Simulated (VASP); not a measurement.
# Nb2AlC (P6_3/mmc) in VASP: single point with PBEsol

Aim: the single point of Nb2AlC with PBEsol.

Program: VASP 6.6.1. These are calculated values, not measurements. Logs are shortened: lines on timing, memory, paths and dates and some standing lists are left out, and cuts for length are marked.

## 1. The cell of the first run

Symmetry: P6_3/mmc, No. 194, hexagonal system. Conventional cell: a = 3.092 Å, b = 3.092 Å, c = 13.844 Å, α = 90.00°, β = 90.00°, γ = 120.00°. Al (site symmetry -6m2) has 6 Nb at 2.86 Å and 6 Al at 3.09 Å and 6 C at 3.89 Å within 3.9 Å. Nb (site symmetry 3m) has 3 C at 2.17 Å and 3 Al at 2.86 Å within 2.9 Å. Within 2.9 Å of C (site symmetry -3m) lie 6 Nb at 2.17 Å.

## 2. Single point, PBEsol

File INCAR:

```
PREC     = Accurate       # precision mode
ENCUT    = 520            # plane-wave cutoff, eV
EDIFF    = 1E-6           # SCF threshold, eV
ISMEAR   = 0              # smearing method
SIGMA    = 0.1            # smearing width, eV
LREAL    = F              # projectors in reciprocal space
LASPH    = T              # aspherical terms in the spheres
NELM     = 100            # most SCF steps
ALGO     = Fast           # electronic algorithm
ISIF     = 2              # what is computed and relaxed
LWAVE    = F              # write WAVECAR
LCHARG   = T              # write CHGCAR
GGA      = PS             # functional
LELF     = T              # ELF
LVHAR    = T            
NBANDS   = 43             # bands
```

File KPOINTS:

```
Automatic mesh
0
Gamma
  15 15 4
```

File POSCAR:

```
Nb2AlC
1.0
    3.0917487871      0.0000000000      0.0000000000
   -1.5458743935      2.6775329917      0.0000000000
    0.0000000000      0.0000000000     13.8437770683
Al Nb C
2 4 2
Direct
    0.3333333333      0.6666666667      0.7500000000
    0.6666666667      0.3333333333      0.2500000000
    0.3333333333      0.6666666667      0.0889846102
    0.6666666667      0.3333333333      0.5889846102
    0.6666666667      0.3333333333      0.9110153898
    0.3333333333      0.6666666667      0.4110153898
    0.0000000000      0.0000000000      0.0000000000
    0.0000000000      0.0000000000      0.5000000000
```

Potentials or basis: VASP PAW PBE potentials, release 64 (Al, Nb_sv, C).

The run is started by

```
$ cat potpaw_PBE.64/Al/POTCAR potpaw_PBE.64/Nb_sv/POTCAR potpaw_PBE.64/C/POTCAR > POTCAR
$ mpirun -np 1 vasp_std > vasp.out
```

OUTCAR:

```text
PREC = Accurate
   ENCUT = 520
   EDIFF = 1E-6
   ISMEAR = 0
   LREAL = F
   LASPH = T
   NELM = 100
   ISIF = 2
   GGA = PS

 ion  position               nearest neighbor table
   1  0.333  0.667  0.750-   4 2.86   5 2.86   4 2.86   5 2.86   4 2.86   5 2.86
   2  0.667  0.333  0.250-   3 2.86   6 2.86   3 2.86   6 2.86   3 2.86   6 2.86
   3  0.333  0.667  0.089-   7 2.17   7 2.17   7 2.17   2 2.86   2 2.86   2 2.86   5 3.04   5 3.04
                             5 3.04
   4  0.667  0.333  0.589-   8 2.17   8 2.17   8 2.17   1 2.86   1 2.86   1 2.86   6 3.04   6 3.04
                             6 3.04
   5  0.667  0.333  0.911-   7 2.17   7 2.17   7 2.17   1 2.86   1 2.86   1 2.86   3 3.04   3 3.04
                             3 3.04
   6  0.333  0.667  0.411-   8 2.17   8 2.17   8 2.17   2 2.86   2 2.86   2 2.86   4 3.04   4 3.04
                             4 3.04
   7  0.000  0.000  0.000-   3 2.17   5 2.17   3 2.17   5 2.17   5 2.17   3 2.17
   8  0.000  0.000  0.500-   4 2.17   6 2.17   6 2.17   4 2.17   4 2.17   6 2.17

  LATTYP: Found a hexagonal cell.
 ALAT       =     3.0917487871
 C/A-ratio  =     4.4776526237

  Lattice vectors:

 A1 = (   3.0917487871,   0.0000000000,   0.0000000000)
 A2 = (  -1.5458743935,   2.6775329917,   0.0000000000)
 A3 = (   0.0000000000,   0.0000000000,  13.8437770683)

Analysis of symmetry for initial positions (statically):
=====================================================================
 Subroutine PRICEL returns:
 Original cell was already a primitive cell.

 Routine SETGRP: Setting up the symmetry group for a
 hexagonal supercell.

 Subroutine GETGRP returns: Found 24 space group operations
 (whereof 12 operations were pure point group operations)
 out of a pool of 24 trial point group operations.

The static configuration has the point symmetry D_3d.
 The point group associated with its full space group is D_6h.

Analysis of symmetry for dynamics (positions and initial velocities):
=====================================================================
 Subroutine PRICEL returns:
 Original cell was already a primitive cell.

 Routine SETGRP: Setting up the symmetry group for a
 hexagonal supercell.

 Subroutine GETGRP returns: Found 24 space group operations
 (whereof 12 operations were pure point group operations)
 out of a pool of 24 trial point group operations.

The dynamic configuration has the point symmetry D_3d.
 The point group associated with its full space group is D_6h.

 Subroutine INISYM returns: Found 24 space group operations
 (whereof 12 operations are pure point group operations),
 and found     1 'primitive' translations

----------------------------------------------------------------------------------------

                                     Primitive cell

  volume of cell :     114.6024

  direct lattice vectors                    reciprocal lattice vectors
     3.091748787  0.000000000  0.000000000     0.323441544  0.186739062  0.000000000
    -1.545874394  2.677532992  0.000000000     0.000000000  0.373478124  0.000000000
     0.000000000  0.000000000 13.843777068     0.000000000  0.000000000  0.072234622

  length of vectors
     3.091748787  3.091748787 13.843777068     0.373478124  0.373478124  0.072234622

  position of ions in fractional coordinates (direct lattice)
     0.333333333  0.666666667  0.750000000
     0.666666667  0.333333333  0.250000000
     0.333333333  0.666666667  0.088984610
     0.666666667  0.333333333  0.588984610
     0.666666667  0.333333333  0.911015390
     0.333333333  0.666666667  0.411015390
     0.000000000  0.000000000  0.000000000
     0.000000000  0.000000000  0.500000000

  ion indices of the primitive-cell ions
   primitive index   ion index
                 1           1
                 2           2
                 3           3
                 4           4
                 5           5
                 6           6
                 7           7
                 8           8

----------------------------------------------------------------------------------------

 KPOINTS: Automatic mesh

Automatic generation of k-mesh.
 Grid dimensions read from file:
 generate k-points for:   15   15    4

 Generating k-lattice:

  Cartesian coordinates                     Fractional coordinates (reciprocal lattice)
     0.021562770  0.012449271  0.000000000     0.066666667  0.000000000  0.000000000
     0.000000000  0.024898542  0.000000000     0.000000000  0.066666667  0.000000000
     0.000000000  0.000000000  0.018058655     0.000000000  0.000000000  0.250000000

  Length of vectors
     0.024898542  0.024898542  0.018058655

  Shift w.r.t. Gamma in fractional coordinates (k-lattice)
     0.000000000  0.000000000  0.000000000

 Subroutine IBZKPT returns following result:
 ===========================================

 Found     81 irreducible k-points:

 Following reciprocal coordinates:
            Coordinates               Weight
  0.000000  0.000000  0.000000      1.000000
  0.066667  0.000000  0.000000      6.000000
  0.133333  0.000000  0.000000      6.000000
  0.200000  0.000000  0.000000      6.000000
  0.266667  0.000000  0.000000      6.000000
  0.333333 -0.000000  0.000000      6.000000
[... 16 lines left out ...]
  0.333333  0.200000  0.000000     12.000000
  0.400000  0.200000  0.000000      6.000000
 [... further k-points ...]
   k-points           NKPTS =     81   k-points in BZ     NKDIM =     81   number of bands    NBANDS=     43
   number of dos      NEDOS =    301   number of ions     NIONS =      8
   total plane-waves  NPLWV =  62208
   dimension x,y,z NGX =    24 NGY =   24 NGZ =  108
   dimension x,y,z NGXF=    48 NGYF=   48 NGZF=  216
   ions per type =               2   4   2
   NGX,Y,Z   is equivalent  to a cutoff of  12.91, 12.91, 12.97 a.u.
   NGXF,Y,Z  is equivalent  to a cutoff of  25.81, 25.81, 25.94 a.u.
 SYSTEM =  unknown system
   PREC   = accura    normal or accurate (medium, high low for compatibility)
   ISTART =      0    job   : 0-new  1-cont  2-samecut
   ICHARG =      2    charge: 1-file 2-atom 10-const
   ISPIN  =      1    spin polarized calculation?
   LNONCOLLINEAR =      F non collinear calculations
   LSORBIT =      F    spin-orbit coupling
   LASPH  =      T    aspherical Exc in radial PAW
   ENCUT  =  520.0 eV  38.22 Ry    6.18 a.u.   5.75  5.75 25.74*2*pi/ulx,y,z
   NELM   =    100;   NELMIN=  2; NELMDL= -5     # of ELM steps
   EDIFF  = 0.1E-05   stopping-criterion for ELM
   LREAL  =      F    real-space projection
   EDIFFG = 0.1E-04   stopping-criterion for IOM
   NSW    =      0    number of steps for IOM
   IBRION =     -1    ionic relax: 0-MD 1-quasi-New 2-CG
   NFREE  =      0    steps in history (QN), initial steepest desc. (CG)
   ISIF   =      2    stress and relaxation
   ISYM   =      2    0-nonsym 1-usesym 2-fastsym
   POTIM  = 0.5000    time-step for ionic-motion
   TEBEG  =    0.0;   TEEND  =   0.0 temperature during run
   PSTRESS=    0.0 pullay stress
   NELECT =      66.0000    total number of electrons
   NUPDOWN=      -1.0000    fix difference up-down
   EMIN   =  10.00;   EMAX   =-10.00  energy-range for DOS
   EFERMI =   0.00;   METHOD = LEGACY
   ISMEAR =     0;   SIGMA  =   0.10  broadening in eV -4-tet -1-fermi 0-gaus
   EFERMI_NEDOS =   21; number of points for ismear=-14 and -15
   IALGO  =     68    algorithm
   IMIX   =      4    mixing-type and parameters
     AMIX     =   0.40;   BMIX     =  1.00
     AMIX_MAG =   1.60;   BMIX_MAG =  1.00
  volume/ion in A,a.u.               =      14.33        96.67
  Fermi-wavevector in a.u.,A,eV,Ry     =   1.362045  2.573893 25.241090  1.855168
  Thomas-Fermi vector in A             =   2.488569
   LORBIT       =      0    0 simple, 1 ext, 2 COOP (PROOUT), +10 PAW based schemes
   GGA     = PS    functional components
   LHFCALC =     F    Hartree Fock is set to
   AEXX    =    0.0000 exact exchange contribution
   IVDW    =     0    specifies the selected vdW correction
   LEPSILON=     F    determine dielectric tensor
   LRPA    =     F    only Hartree local field effects (RPA)
 non-spin polarized calculation
 RMM-DIIS sequential band-by-band and
 Gauss-broadening in eV      SIGMA  =   0.10
  energy-cutoff  :      520.00
  volume of cell :      114.60
 maximum number of plane-waves:      3106
 NGX is ok and might be reduce to    24
   NGX = 11   NGY = 11   NGZ = 51

 number of electron      66.0000004 magnetization

 Free energy of the ion-electron system (eV)
  ---------------------------------------------------
  ext. energy  EPLUGINS =         0.00000000
  ---------------------------------------------------
  free energy    TOTEN  =       -75.97884703 eV

  energy without entropy =      -75.95795256  energy(sigma->0) =      -75.96839979

 E-fermi :  10.4632     XC(G=0): -12.0990

 val. band max:       10.4340606343   @ k =   0.0667   0.0667   0.0000
 cond. band min:      10.4655288930   @ k =   0.2667   0.1333   0.2500
 fundamental gap:      0.0314682587
 Fermi energy:        10.4631601404

 k-point     1 :       0.0000    0.0000    0.0000
  band No.  band energies     occupation
      1     -44.5184      2.00000
      2     -44.5182      2.00000
      3     -44.4298      2.00000
      4     -44.4296      2.00000
      5     -21.0384      2.00000
      6     -21.0308      2.00000
[... 35 lines left out ...]
     42      13.5124      0.00000
     43      13.6120      0.00000

 k-point     2 :       0.0667    0.0000    0.0000
  band No.  band energies     occupation
      1     -44.5136      2.00000
      2     -44.5134      2.00000
      3     -44.4267      2.00000
      4     -44.4265      2.00000
      5     -21.0296      2.00000
      6     -21.0222      2.00000
[... 35 lines left out ...]
     42      12.7691      0.00000
     43      13.9230      0.00000

 k-point     3 :       0.1333    0.0000    0.0000
  band No.  band energies     occupation
      1     -44.5000      2.00000
      2     -44.4998      2.00000
      3     -44.4181      2.00000
      4     -44.4179      2.00000
      5     -21.0054      2.00000
      6     -20.9986      2.00000
[... 919 lines left out ...]
      6     -20.9970      2.00000
[... 35 lines left out ...]
     42      14.1490      0.00000
     43      14.5833      0.00000

 k-point    24 :       0.4000    0.2000    0.0000
  band No.  band energies     occupation
      1     -44.3845      2.00000
      2     -44.3844      2.00000
      3     -44.3663      2.00000
      4     -44.3662      2.00000
      5     -21.0084      2.00000
      6     -21.0072      2.00000
[... 35 lines left out ...]
     42      14.0044      0.00000
     43      14.5225      0.00000

 [... further k-points ...]
[... 5 lines left out ...]
  --------------------------------------------------------------------------------------
  -------------------------------------------------------------------------------------
  Total       -0.1915573     -0.1915573     -0.1497360     -0.0000000      0.0000000      0.0000000
  in kB       -2.6780310     -2.6780310     -2.0933568     -0.0000000      0.0000000      0.0000000
  external PRESSURE =      -2.4831396 kB  Pullay stress =       0.0000000 kB

 VOLUME and BASIS-vectors are now :
 -----------------------------------------------------------------------------
  energy-cutoff  :      520.00
  volume of cell :      114.60
      direct lattice vectors                 reciprocal lattice vectors
     3.091748787  0.000000000  0.000000000     0.323441544  0.186739062  0.000000000
    -1.545874394  2.677532992  0.000000000     0.000000000  0.373478124  0.000000000
     0.000000000  0.000000000 13.843777068     0.000000000  0.000000000  0.072234622

 POSITION                                       TOTAL-FORCE (eV/Angst)
 -----------------------------------------------------------------------------------
     -0.00000      1.78502     10.38283        -0.000000     -0.000000      0.000000
      1.54587      0.89251      3.46094        -0.000000      0.000000      0.000000
     -0.00000      1.78502      1.23188         0.000000     -0.000000     -0.022911
      1.54587      0.89251      8.15377        -0.000000     -0.000000     -0.022911
      1.54587      0.89251     12.61189        -0.000000      0.000000      0.022911
     -0.00000      1.78502      5.69001         0.000000     -0.000000      0.022911
      0.00000      0.00000      0.00000        -0.000000     -0.000000      0.000000
      0.00000      0.00000      6.92189        -0.000000     -0.000000      0.000000
 -----------------------------------------------------------------------------------
    total drift:                                0.000000     -0.000000      0.000000

  FREE ENERGIE OF THE ION-ELECTRON SYSTEM (eV)
  ---------------------------------------------------
  free  energy   TOTEN  =       -75.9788470260 eV

  energy  without entropy=      -75.9579525631  energy(sigma->0) =      -75.96839979
```

It took 12 min on 1 thread of AMD EPYC 9R45 (Zen 5), shared host; peak memory 0.42 GiB.

What came out:

```yaml
Free_energy: -75.9788 eV
Pressure: -0.2 GPa
Largest_force: 0.023 eV/Å
Band_gap_on_the_k_mesh: zero (bands 33 and 34 overlap by 2.44 eV)
```

Forces on the atoms (eV/Å):
```
Al   0.000  0.000  0.000
Al   0.000  0.000  0.000
Nb   0.000  0.000 -0.023
Nb   0.000  0.000 -0.023
Nb   0.000  0.000  0.023
Nb   0.000  0.000  0.023
C    0.000  0.000  0.000
C    0.000  0.000  0.000
```

Levels at points of the mesh, in eV from the Fermi level:
```csv
k point,band 31,band 32,band 33,band 34,band 35,band 36
"(0.00, 0.00, 0.00)",-0.35,-0.35,-0.32,-0.32,1.06,1.06
"(0.00, 0.00, 0.50)",-0.34,-0.34,-0.34,-0.34,1.11,1.11
```

Caveat: the PAW data sets were made with another functional, which shifts forces and pressure a little.

The gap in the log of VASP goes by the Fermi energy; the results here count the filled bands.